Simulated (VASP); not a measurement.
# ZrO2: O into a neighbouring O vacancy, part 4 of 7

How hard is this move in ZrO2: O into a neighbouring O vacancy? Both ends are relaxed first, then a band of images between them. The start is a computed cell from the Materials Project.

VASP 6.6.1; PBEsol; plane waves and PAW (Zr_sv, O).

So far. Step 2 (Relax the host): The run ended after 3 ionic steps, 0.005 eV below its first step, once forces and stress met EDIFFG = -0.02. Step 3 (Relax the start): The run ended after 29 ionic steps, 3.542 eV below its first step, once the forces on the free atoms met EDIFFG = -0.05.

## Step 4: Relax the end

The end state is relaxed in the same way, so that both ends share their errors.

This cell carries charge +2, set by NELECT and balanced by a uniform background.

File INCAR:

```
SYSTEM = Zr12O23
PREC = Normal
ENCUT = 400
EDIFF = 1E-05
NELM = 120
ISMEAR = 0
SIGMA = 0.05
LREAL = Auto
ALGO = Fast
GGA = PS
NELECT = 280
NBANDS = 168
LASPH = .TRUE.
LORBIT = 11
LWAVE = .FALSE.
LCHARG = .FALSE.
KPAR = 6
IBRION = 2
NSW = 60
ISIF = 2
EDIFFG = -0.05
POTIM = 0.4
MAXMIX = 40
ISYM = 0
```

File POSCAR:

```
Zr12O23
1.0
    0.0000000000      5.0672024918      5.0672024918
    5.0672024918      0.0000000000      5.0672024918
    7.6008037377      7.6008037377      0.0000000000
Zr O
12 23
Direct
   -0.0054723871     -0.0005045543      0.0013439724
   -0.0050387591      0.0023210270      0.3363996628
    0.0010192485      0.0023441153      0.6654835069
   -0.0014500275      0.4986296164      0.0010028643
   -0.0016528753      0.5042811083      0.3317148360
   -0.0108834269      0.5011493409      0.6699103772
    0.5018355181     -0.0057861195      0.0054806065
    0.5019713897     -0.0052896767      0.3335688278
    0.5013615207      0.0007382655      0.6648429845
    0.5009998652      0.4983033667      0.0000646165
    0.4991601780      0.4970886411      0.3330516556
    0.4956124201      0.5000739794      0.6666344900
    0.3719133895      0.3778738619      0.5852511300
    0.3727089355      0.3763890466      0.9170866417
    0.3724304764      0.8729938362      0.2524561367
    0.3701060640      0.8757256442      0.5850423455
    0.3792177710      0.8772051034      0.9128271771
    0.8734168532      0.3681452588      0.2514766390
    0.8763113153      0.3727545861      0.5848261528
    0.8780806303      0.3746828344      0.9152220884
    0.8779957038      0.8728298700      0.2531930359
    0.8757774159      0.8739364359      0.5824835669
    0.8750694678      0.8756171672      0.9165413426
    0.1288004002      0.1189311320      0.0829827364
    0.3811734969      0.3740259244      0.2475624505
    0.1225053510      0.1238152211      0.7520871579
    0.1188218309      0.6266814289      0.0897683378
    0.1236420239      0.6202215284      0.4178008526
    0.1261812605      0.6286587694      0.7480045377
    0.6178328550      0.1323317431      0.0809772228
    0.6307136287      0.1199498769      0.4157773721
    0.6254241000      0.1317926246      0.7469146033
    0.6196478766      0.6318236064      0.0840996828
    0.6237845276      0.6212200653      0.4174149621
    0.6188182679      0.6300131038      0.7515709520
```

File KPOINTS:

```
Automatic mesh
0
Gamma
2 2 2
0 0 0
```

Potentials, in the order of the species: Zr_sv and O (PBE family, release 64).

Run with:

```
$ mpirun -np 6 vasp_std
```

What it wrote:

```text
[... set-up lines as in an earlier step ...]
 entering main loop
       N       E                     dE             d eps       ncg     rms          rms(c)
DAV:   1     0.246559702850E+04    0.24656E+04   -0.13635E+05  2688   0.141E+03
DAV:   2    -0.191568214012E+03   -0.26572E+04   -0.25688E+04  3192   0.441E+02
DAV:   3    -0.415494063176E+03   -0.22393E+03   -0.22252E+03  3432   0.121E+02
DAV:   4    -0.432723918080E+03   -0.17230E+02   -0.17212E+02  4344   0.269E+01
DAV:   5    -0.433952747193E+03   -0.12288E+01   -0.12287E+01  3568   0.498E+00BRMIX: very serious problems
 the old and the new charge density differ
 old charge density:   282.00000 new  279.99999
BRMIX: very serious problems
 the old and the new charge density differ
 old charge density:   282.00000 new  279.99999
BRMIX: very serious problems
 the old and the new charge density differ
 old charge density:   282.00000 new  279.99999
BRMIX: very serious problems
 the old and the new charge density differ
 old charge density:   282.00000 new  279.99999
BRMIX: very serious problems
 the old and the new charge density differ
 old charge density:   282.00000 new  279.99999
BRMIX: very serious problems
 the old and the new charge density differ
 old charge density:   282.00000 new  279.99999
    0.844E+01
RMM:   6    -0.362661424197E+03    0.71291E+02   -0.30076E+02  2722   0.347E+01    0.396E+01
RMM:   7    -0.367110474573E+03   -0.44491E+01   -0.86309E+01  3968   0.135E+01    0.154E+01
RMM:   8    -0.366439450923E+03    0.67102E+00   -0.29128E+01  2946   0.115E+01    0.104E+01
RMM:   9    -0.365496981971E+03    0.94247E+00   -0.27795E+00  3330   0.477E+00    0.331E+00
RMM:  10    -0.365494855934E+03    0.21260E-02   -0.43752E+00  3756   0.378E+00    0.230E+00
RMM:  11    -0.365471899872E+03    0.22956E-01   -0.11835E+00  3813   0.226E+00    0.695E-01
RMM:  12    -0.365542016155E+03   -0.70116E-01   -0.69869E-01  4728   0.132E+00    0.113E+00
RMM:  13    -0.365540776104E+03    0.12401E-02   -0.25395E-01  4431   0.905E-01    0.350E-01
RMM:  14    -0.365551827420E+03   -0.11051E-01   -0.12906E-01  4743   0.507E-01    0.333E-01
RMM:  15    -0.365553373998E+03   -0.15466E-02   -0.34075E-02  4635   0.394E-01    0.203E-01
RMM:  16    -0.365554360618E+03   -0.98662E-03   -0.18233E-02  4583   0.255E-01    0.213E-01
RMM:  17    -0.365555337587E+03   -0.97697E-03   -0.91089E-03  4767   0.157E-01    0.374E-01
RMM:  18    -0.365555612216E+03   -0.27463E-03   -0.29005E-03  4720   0.930E-02    0.358E-01
RMM:  19    -0.365555520980E+03    0.91235E-04   -0.10914E-03  4535   0.750E-02    0.243E-01
RMM:  20    -0.365555528902E+03   -0.79216E-05   -0.58540E-04  4627   0.461E-02    0.182E-01
RMM:  21    -0.365555537425E+03   -0.85237E-05   -0.22887E-04  4038   0.287E-02    0.173E-01
RMM:  22    -0.365555549223E+03   -0.11798E-04   -0.10523E-04  3035   0.198E-02    0.174E-01
RMM:  23    -0.365555493027E+03    0.56196E-04   -0.13946E-04  4432   0.331E-02    0.997E-02
RMM:  24    -0.365555484131E+03    0.88963E-05   -0.90402E-05  3314   0.255E-02
   1 F= -.36555548E+03 E0= -.36555548E+03  d E =-.365555E+03
 curvature:   0.00 expect dE= 0.000E+00 dE for cont linesearch  0.000E+00
 trial: gam= 0.00000 g(F)=  0.499E+01 g(S)=  0.000E+00 ort = 0.000E+00 (trialstep = 0.100E+01)
 search vector abs. value=  0.499E+01
 bond charge predicted
       N       E                     dE             d eps       ncg     rms          rms(c)
DAV:   1    -0.365196250530E+03    0.35924E+00   -0.87916E+02  2816   0.947E+01    0.109E+01
RMM:   2    -0.372489469741E+03   -0.72932E+01   -0.64389E+01  2892   0.209E+01    0.126E+01
RMM:   3    -0.373743163098E+03   -0.12537E+01   -0.15510E+01  3676   0.123E+01    0.272E+01
RMM:   4    -0.374686534276E+03   -0.94337E+00   -0.37834E+00  4373   0.552E+00    0.317E+01
RMM:   5    -0.369128152198E+03    0.55584E+01   -0.91431E+00  3427   0.726E+00    0.211E+01
RMM:   6    -0.368074730756E+03    0.10534E+01   -0.38511E+00  3521   0.570E+00    0.102E+01
RMM:   7    -0.368220723239E+03   -0.14599E+00   -0.48649E-01  3956   0.181E+00    0.114E+01
RMM:   8    -0.368139796571E+03    0.80927E-01   -0.20637E-01  4099   0.120E+00    0.961E+00
RMM:   9    -0.367894914069E+03    0.24488E+00   -0.62472E-01  4288   0.234E+00    0.424E+00
RMM:  10    -0.367836121503E+03    0.58793E-01   -0.29953E-01  4008   0.126E+00    0.196E+00
RMM:  11    -0.367837891127E+03   -0.17696E-02   -0.82289E-02  4272   0.570E-01    0.137E+00
RMM:  12    -0.367827108893E+03    0.10782E-01   -0.52401E-02  4135   0.523E-01    0.716E-01
RMM:  13    -0.367826111644E+03    0.99725E-03   -0.29323E-02  4384   0.317E-01    0.341E-01
RMM:  14    -0.367825662787E+03    0.44886E-03   -0.14627E-02  4341   0.252E-01    0.253E-01
RMM:  15    -0.367825785251E+03   -0.12246E-03   -0.57371E-03  4535   0.131E-01    0.128E-01
WARNING in EDDRMM: call to ZHEGV failed, returncode =   6  3    129
RMM:  16    -0.367825993058E+03   -0.20781E-03   -0.25101E-03  4658   0.871E-02    0.111E-01
RMM:  17    -0.367825997556E+03   -0.44984E-05   -0.83187E-04  4465   0.584E-02    0.623E-02
WARNING in EDDRMM: call to ZHEGV failed, returncode =   8  4     89
RMM:  18    -0.367826020084E+03   -0.22528E-04   -0.41025E-04  4538   0.350E-02    0.382E-02
RMM:  19    -0.367826032261E+03   -0.12177E-04   -0.12996E-04  3547   0.206E-02    0.360E-02
WARNING in EDDRMM: call to ZHEGV failed, returncode =   6  3     57
RMM:  20    -0.367826030952E+03    0.13099E-05   -0.41107E-05  2746   0.146E-02
   2 F= -.36782603E+03 E0= -.36782603E+03  d E =-.227055E+01
[... from here on, the cycles between the ionic steps are left out ...]
   3 F= -.36787303E+03 E0= -.36787303E+03  d E =-.231754E+01
   4 F= -.36846294E+03 E0= -.36846294E+03  d E =-.589913E+00
   5 F= -.36862653E+03 E0= -.36862653E+03  d E =-.753500E+00
[...]
WARNING in EDDRMM: call to ZHEGV failed, returncode =   8  4     49
   6 F= -.36889362E+03 E0= -.36889362E+03  d E =-.267089E+00
   7 F= -.36890693E+03 E0= -.36890693E+03  d E =-.280400E+00
   8 F= -.36905738E+03 E0= -.36905738E+03  d E =-.150458E+00
   9 F= -.36906063E+03 E0= -.36906063E+03  d E =-.153701E+00
  10 F= -.36913224E+03 E0= -.36913224E+03  d E =-.716112E-01
  11 F= -.36914074E+03 E0= -.36914074E+03  d E =-.801163E-01
[...]
WARNING in EDDRMM: call to ZHEGV failed, returncode =   6  3     17
[...]
WARNING in EDDRMM: call to ZHEGV failed, returncode =   6  3     59
  12 F= -.36919888E+03 E0= -.36919888E+03  d E =-.581389E-01
[...]
WARNING in EDDRMM: call to ZHEGV failed, returncode =   6  3    102
WARNING in EDDRMM: call to ZHEGV failed, returncode =   6  3    134
  13 F= -.36923122E+03 E0= -.36923122E+03  d E =-.904731E-01
  14 F= -.36927764E+03 E0= -.36927764E+03  d E =-.464229E-01
  15 F= -.36928980E+03 E0= -.36928980E+03  d E =-.585861E-01
[...]
WARNING in EDDRMM: call to ZHEGV failed, returncode =   6  3    102
  16 F= -.36930961E+03 E0= -.36930961E+03  d E =-.198097E-01
[...]
WARNING in EDDRMM: call to ZHEGV failed, returncode =   6  3    108
  17 F= -.36930971E+03 E0= -.36930971E+03  d E =-.199058E-01
[...]
WARNING in EDDRMM: call to ZHEGV failed, returncode =   8  4     49
  18 F= -.36931779E+03 E0= -.36931779E+03  d E =-.808131E-02
[...]
WARNING in EDDRMM: call to ZHEGV failed, returncode =   8  4     51
  19 F= -.36931842E+03 E0= -.36931842E+03  d E =-.871044E-02
[...]
WARNING in EDDRMM: call to ZHEGV failed, returncode =   6  3     89
  20 F= -.36932241E+03 E0= -.36932241E+03  d E =-.398709E-02
  21 F= -.36932260E+03 E0= -.36932260E+03  d E =-.418433E-02
  22 F= -.36932597E+03 E0= -.36932597E+03  d E =-.336457E-02
  23 F= -.36932664E+03 E0= -.36932664E+03  d E =-.403331E-02
[...]
WARNING in EDDRMM: call to ZHEGV failed, returncode =   8  4    121
  24 F= -.36932890E+03 E0= -.36932890E+03  d E =-.226293E-02
[...]
WARNING in EDDRMM: call to ZHEGV failed, returncode =   6  3    117
WARNING in EDDRMM: call to ZHEGV failed, returncode =   8  4    138
  25 F= -.36932907E+03 E0= -.36932907E+03  d E =-.243095E-02
[...]
WARNING in EDDRMM: call to ZHEGV failed, returncode =   8  4     70
  26 F= -.36932997E+03 E0= -.36932997E+03  d E =-.902615E-03
  27 F= -.36932998E+03 E0= -.36932998E+03  d E =-.909642E-03
 curvature:  -1.13 expect dE=-0.705E-03 dE for cont linesearch -0.355E-05
 trial: gam= 0.39423 g(F)=  0.622E-03 g(S)=  0.000E+00 ort = 0.923E-04 (trialstep = 0.129E+01)
 search vector abs. value=  0.112E-02
 bond charge predicted
       N       E                     dE             d eps       ncg     rms          rms(c)
DAV:   1    -0.369329881666E+03    0.88937E-04   -0.35278E-01  2768   0.191E+00    0.120E-01
RMM:   2    -0.369330452522E+03   -0.57086E-03   -0.63855E-03  2865   0.254E-01    0.737E-02
RMM:   3    -0.369330534987E+03   -0.82464E-04   -0.12678E-03  3949   0.788E-02    0.714E-02
RMM:   4    -0.369330453295E+03    0.81691E-04   -0.47125E-04  3568   0.471E-02    0.356E-02
RMM:   5    -0.369330463087E+03   -0.97921E-05   -0.23052E-04  3670   0.256E-02    0.308E-02
RMM:   6    -0.369330460905E+03    0.21827E-05   -0.78020E-05  3256   0.161E-02
  28 F= -.36933046E+03 E0= -.36933046E+03  d E =-.483254E-03
 trial-energy change:   -0.000483  1 .order   -0.000492   -0.000849   -0.000135
 step:   1.5334(harm=  1.5334)  dis= 0.00295  next Energy=  -369.330482 (dE=-0.505E-03)
 reached required accuracy - stopping structural energy minimisation
```

Wall time 37 min (6 MPI ranks of Intel Xeon Platinum 8259CL at 2.50GHz (Skylake/Cascade Lake), shared host); peak memory 2.7 GiB.

Parts of OUTCAR (step 4):

```text
NELECT = 280

 ion  position               nearest neighbor table
   1  0.995  0.999  0.001-  23 2.17  27 2.18  26 2.19  20 2.20  24 2.20  30 2.20  21 2.21  17 2.25
                             7 3.53   5 3.55   8 3.55  10 3.56   4 3.58   3 3.58   6 3.58   4 3.59
   2  0.995  0.002  0.336-  31 2.13  18 2.14  22 2.16  21 2.17  15 2.21  24 2.23  28 2.24   9 3.53
                            11 3.55   3 3.56   8 3.58   4 3.58   5 3.58   5 3.58   6 3.59   8 3.59
   3  0.001  0.002  0.665-  16 2.16  19 2.17  26 2.18  29 2.19  32 2.20  23 2.20  22 2.21   6 3.56
                             2 3.56  12 3.57   9 3.58   1 3.58   8 3.58   9 3.59   5 3.59  12 3.59
   4  0.999  0.499  0.001-  20 2.18  14 2.19  18 2.20  23 2.21  33 2.22  29 2.22  24 2.22  27 2.23
                             7 3.56  10 3.57  11 3.57   5 3.57   1 3.58  12 3.58   2 3.58   6 3.58
   5  0.998  0.504  0.332-  27 2.12  21 2.16  28 2.17  34 2.19  19 2.22  18 2.23  25 2.24   8 3.54
                             1 3.55  11 3.57   4 3.57   2 3.58  10 3.58   2 3.58   6 3.59   3 3.59
   6  0.989  0.501  0.670-  20 2.15  19 2.16  35 2.17  22 2.18  26 2.21  28 2.21  29 2.23  13 2.24
                            10 3.52   9 3.54   3 3.56  12 3.56   1 3.58   4 3.58   2 3.59   5 3.59
   7  0.502  0.994  0.005-  33 2.12  30 2.15  15 2.17  24 2.18  23 2.18  17 2.22  14 2.24  32 2.27
                             1 3.53   8 3.53  11 3.54   4 3.56  10 3.58  10 3.59   2 3.60   4 3.61
   8  0.502  0.995  0.334-  15 2.18  34 2.19  21 2.20  16 2.21  31 2.21  30 2.22  25 2.22   7 3.53
                             5 3.54   1 3.55  12 3.56   2 3.58  11 3.58   3 3.58   9 3.58  11 3.59
   9  0.501  0.001  0.665-  35 2.17  17 2.18  31 2.19  22 2.19  16 2.20  13 2.21  32 2.21  26 2.22
                             2 3.53   6 3.54  11 3.56  12 3.57   3 3.58   8 3.58   3 3.59  12 3.60
  10  0.501  0.498  0.000-  30 2.14  25 2.17  35 2.18  14 2.19  20 2.21  33 2.21  17 2.22  27 2.24
                             6 3.52   1 3.56  11 3.57   4 3.57   7 3.58   5 3.58   7 3.59   4 3.59
  11  0.499  0.497  0.333-  25 2.16  33 2.19  18 2.19  34 2.20  28 2.20  15 2.20  31 2.21  13 2.21
                             7 3.54   2 3.55   9 3.56  10 3.57   5 3.57   4 3.57   8 3.58  12 3.58
  12  0.496  0.500  0.667-  13 2.15  32 2.16  29 2.16  34 2.19  16 2.20  14 2.20  35 2.23  19 2.23
                             6 3.56   8 3.56   9 3.57   3 3.57   4 3.58  11 3.58   3 3.59  10 3.60
  13  0.372  0.378  0.585-  12 2.15   9 2.21  11 2.21   6 2.24
  14  0.373  0.376  0.917-   4 2.19  10 2.19  12 2.20   7 2.24
  15  0.372  0.873  0.252-   7 2.17   8 2.18  11 2.20   2 2.21
  16  0.370  0.876  0.585-   3 2.16  12 2.20   9 2.20   8 2.21
  17  0.379  0.877  0.913-   9 2.18   7 2.22  10 2.22   1 2.25
  18  0.873  0.368  0.251-   2 2.14  11 2.19   4 2.20   5 2.23
  19  0.876  0.373  0.585-   6 2.16   3 2.17   5 2.22  12 2.23
  20  0.878  0.375  0.915-   6 2.15   4 2.18   1 2.20  10 2.21
  21  0.878  0.873  0.253-   5 2.16   2 2.17   8 2.20   1 2.21
  22  0.876  0.874  0.582-   2 2.16   6 2.18   9 2.19   3 2.21
  23  0.875  0.876  0.917-   1 2.17   7 2.18   3 2.20   4 2.21
  24  0.129  0.119  0.083-   7 2.18   1 2.20   4 2.22   2 2.23
  25  0.381  0.374  0.248-  11 2.16  10 2.17   8 2.22   5 2.24
  26  0.123  0.124  0.752-   3 2.18   1 2.19   6 2.21   9 2.22
  27  0.119  0.627  0.090-   5 2.12   1 2.18   4 2.23  10 2.24
[...]
34  0.624  0.621  0.417-   8 2.19  12 2.19   5 2.19  11 2.20
  35  0.619  0.630  0.752-   6 2.17   9 2.17  10 2.18  12 2.23

 Found      8 irreducible k-points:

 E-fermi :   6.8618

 k-point     1 :       0.0000    0.0000    0.0000
  band No.  band energies     occupation
    ...
    136       6.1321      2.00000
    137       6.1698      2.00000
    138       6.2678      2.00000
    139       6.3940      2.00000
    140       6.6259      2.00000
    141      10.5698      0.00000
    142      10.6853      0.00000
    143      10.7191      0.00000
    144      10.7912      0.00000
    145      10.9593      0.00000
    ...

 k-point     2 :       0.5000    0.0000    0.0000
  band No.  band energies     occupation
    ...
    136       6.1843      2.00000
    137       6.3156      2.00000
    138       6.3386      2.00000
    139       6.4203      2.00000
    140       6.5336      2.00000
    141      10.7364      0.00000
    142      10.7590      0.00000
    143      10.8618      0.00000
    144      10.8991      0.00000
    145      10.9773      0.00000
    ...

  Total      -34.0757270    -34.1179200    -34.3339332     -0.8584522     -0.3075374     -0.2624868
  in kB     -139.8716440   -140.0448345   -140.9315106     -3.5237141     -1.2623578     -1.0774374
  external PRESSURE =    -140.2826630 kB  Pullay stress =       0.0000000 kB

 POSITION                                       TOTAL-FORCE (eV/Angst)
 -----------------------------------------------------------------------------------
      7.57427      7.56952      0.00756         0.008455      0.006922     -0.001918
      7.55113      7.54647     10.05985         0.010010      0.005778      0.012141
     10.22013     10.21607     10.02095        -0.002521     -0.002872     -0.014670
      2.54698      5.10241      7.57268        -0.007962      0.000596      0.002952
      5.14238      7.53629      7.65135         0.001684     -0.002072     -0.012039
      7.61219      5.09120      2.54130         0.007142     -0.000592      0.000363
      0.04061      2.54135      2.50650        -0.003844     -0.001130     -0.003280
      7.54157      5.13799      7.65103         0.003130      0.000785     -0.012611
      5.09386      7.60736      2.54000        -0.000382      0.004968      0.002450
      2.60335      2.59769      4.96213         0.005289      0.006332      0.024264
      5.12311      5.11961      4.98584         0.011705      0.006373     -0.000173
      7.57977      7.57688      5.02476         0.004707      0.004304     -0.010967
      6.32860      6.32706      3.74880        -0.004118     -0.008361     -0.007146
      8.96329      8.95514      3.82143        -0.005652     -0.000797      0.005637
      6.66497      3.71777      6.39671        -0.005231      0.000977      0.005045
      8.91560      5.98775      6.33177        -0.001347      0.000924      0.006800
     11.22266      8.99837      6.36535        -0.000890      0.009758      0.005889
      3.72133      6.65442      6.39713         0.006922     -0.000915      0.004718
      5.98708      8.90808      6.32957        -0.002393      0.001817      0.007214
      9.00755     11.22103      6.36526         0.004606      0.000075      0.010386
      6.38014      6.37444      8.83914        -0.005309      0.003215      0.000294
      8.89787      8.89088      9.10164        -0.000383     -0.000956      0.004856
     11.35187     11.34972      8.76711        -0.005033     -0.006644     -0.011346
      1.15906      1.15678      1.24685        -0.006262     -0.006405      0.011927
      3.74509      3.74062      3.57080         0.006018      0.004378     -0.026787
      6.41744      6.40927      1.25415        -0.002334     -0.000178     -0.008664
      3.88798      1.17764      3.83362         0.001384     -0.000561     -0.002515
      6.31154      3.81840      3.83344        -0.017548     -0.003703      0.002522
      8.81972      6.43433      3.76744         0.001876     -0.001483      0.004838
      1.18059      3.88092      3.83249         0.001107      0.001608      0.001035
      3.82217      6.30554      3.83471        -0.007057     -0.012043      0.000413
      6.44141      8.81868      3.76721         0.000874     -0.001549      0.002477
      3.97917      3.96963      6.24941        -0.001461     -0.005256     -0.011814
      6.31471      6.31012      6.29608         0.003403     -0.003685      0.002215
      8.58654      8.58560      6.53690         0.001413      0.000390      0.005492
 -----------------------------------------------------------------------------------
    total drift:                                0.007354      0.001020     -0.010453

  FREE ENERGIE OF THE ION-ELECTRON SYSTEM (eV)
  ---------------------------------------------------
  free  energy   TOTEN  =      -369.3304609047 eV

  energy  without entropy=     -369.3304609047  energy(sigma->0) =     -369.33046090

 total charge
# of ion       s       p       d       tot
------------------------------------------
    1        2.180   6.054   1.379   9.613
    2        2.188   6.068   1.413   9.668
    3        2.188   6.065   1.422   9.675
    4        2.163   6.042   1.272   9.477
    5        2.187   6.068   1.404   9.658
    6        2.164   6.041   1.281   9.486
    7        2.163   6.042   1.272   9.477
    8        2.187   6.068   1.404   9.658
    9        2.163   6.041   1.280   9.484
   10        2.174   6.048   1.337   9.559
   11        2.175   6.050   1.352   9.578
   12        2.170   6.045   1.322   9.537
   13        1.588   3.561   0.000   5.148
   14        1.583   3.519   0.000   5.102
   15        1.584   3.515   0.000   5.100
   16        1.584   3.503   0.000   5.087
   17        1.583   3.514   0.000   5.097
   18        1.584   3.515   0.000   5.099
   19        1.584   3.503   0.000   5.087
   20        1.583   3.514   0.000   5.097
   21        1.591   3.574   0.000   5.165
   22        1.582   3.509   0.000   5.091
   23        1.587   3.548   0.000   5.135
   24        1.584   3.532   0.000   5.116
   25        1.583   3.525   0.000   5.108
   26        1.585   3.536   0.000   5.120
   27        1.586   3.540   0.000   5.125
   28        1.585   3.542   0.000   5.127
   29        1.585   3.531   0.000   5.115
   30        1.586   3.539   0.000   5.125
   31        1.585   3.543   0.000   5.128
   32        1.585   3.531   0.000   5.115
   33        1.583   3.510   0.000   5.093
   34        1.583   3.540   0.000   5.124
   35        1.587   3.509   0.000   5.096
--------------------------------------------------
tot         62.552 153.781  16.137 232.470

[... 6 parts as in an earlier step ...]

[... 5 further parts left out ...]
```

[end of part 4 of 7]

[Lines on the potential files, build, host, timing and source positions are cut from VASP's logs without a mark.]

[Logs are printed without paths, hosts, clocks, repeated set-up lines and the standing remarks that a program may print on its own settings, such as how far it seeks lower states.]

[Hosts, paths, dates, database ids (printed as entryN), source tags and the programs' standing remarks are cut or masked in the printed files.]

[Runs that stopped without an error message from VASP are left out.]
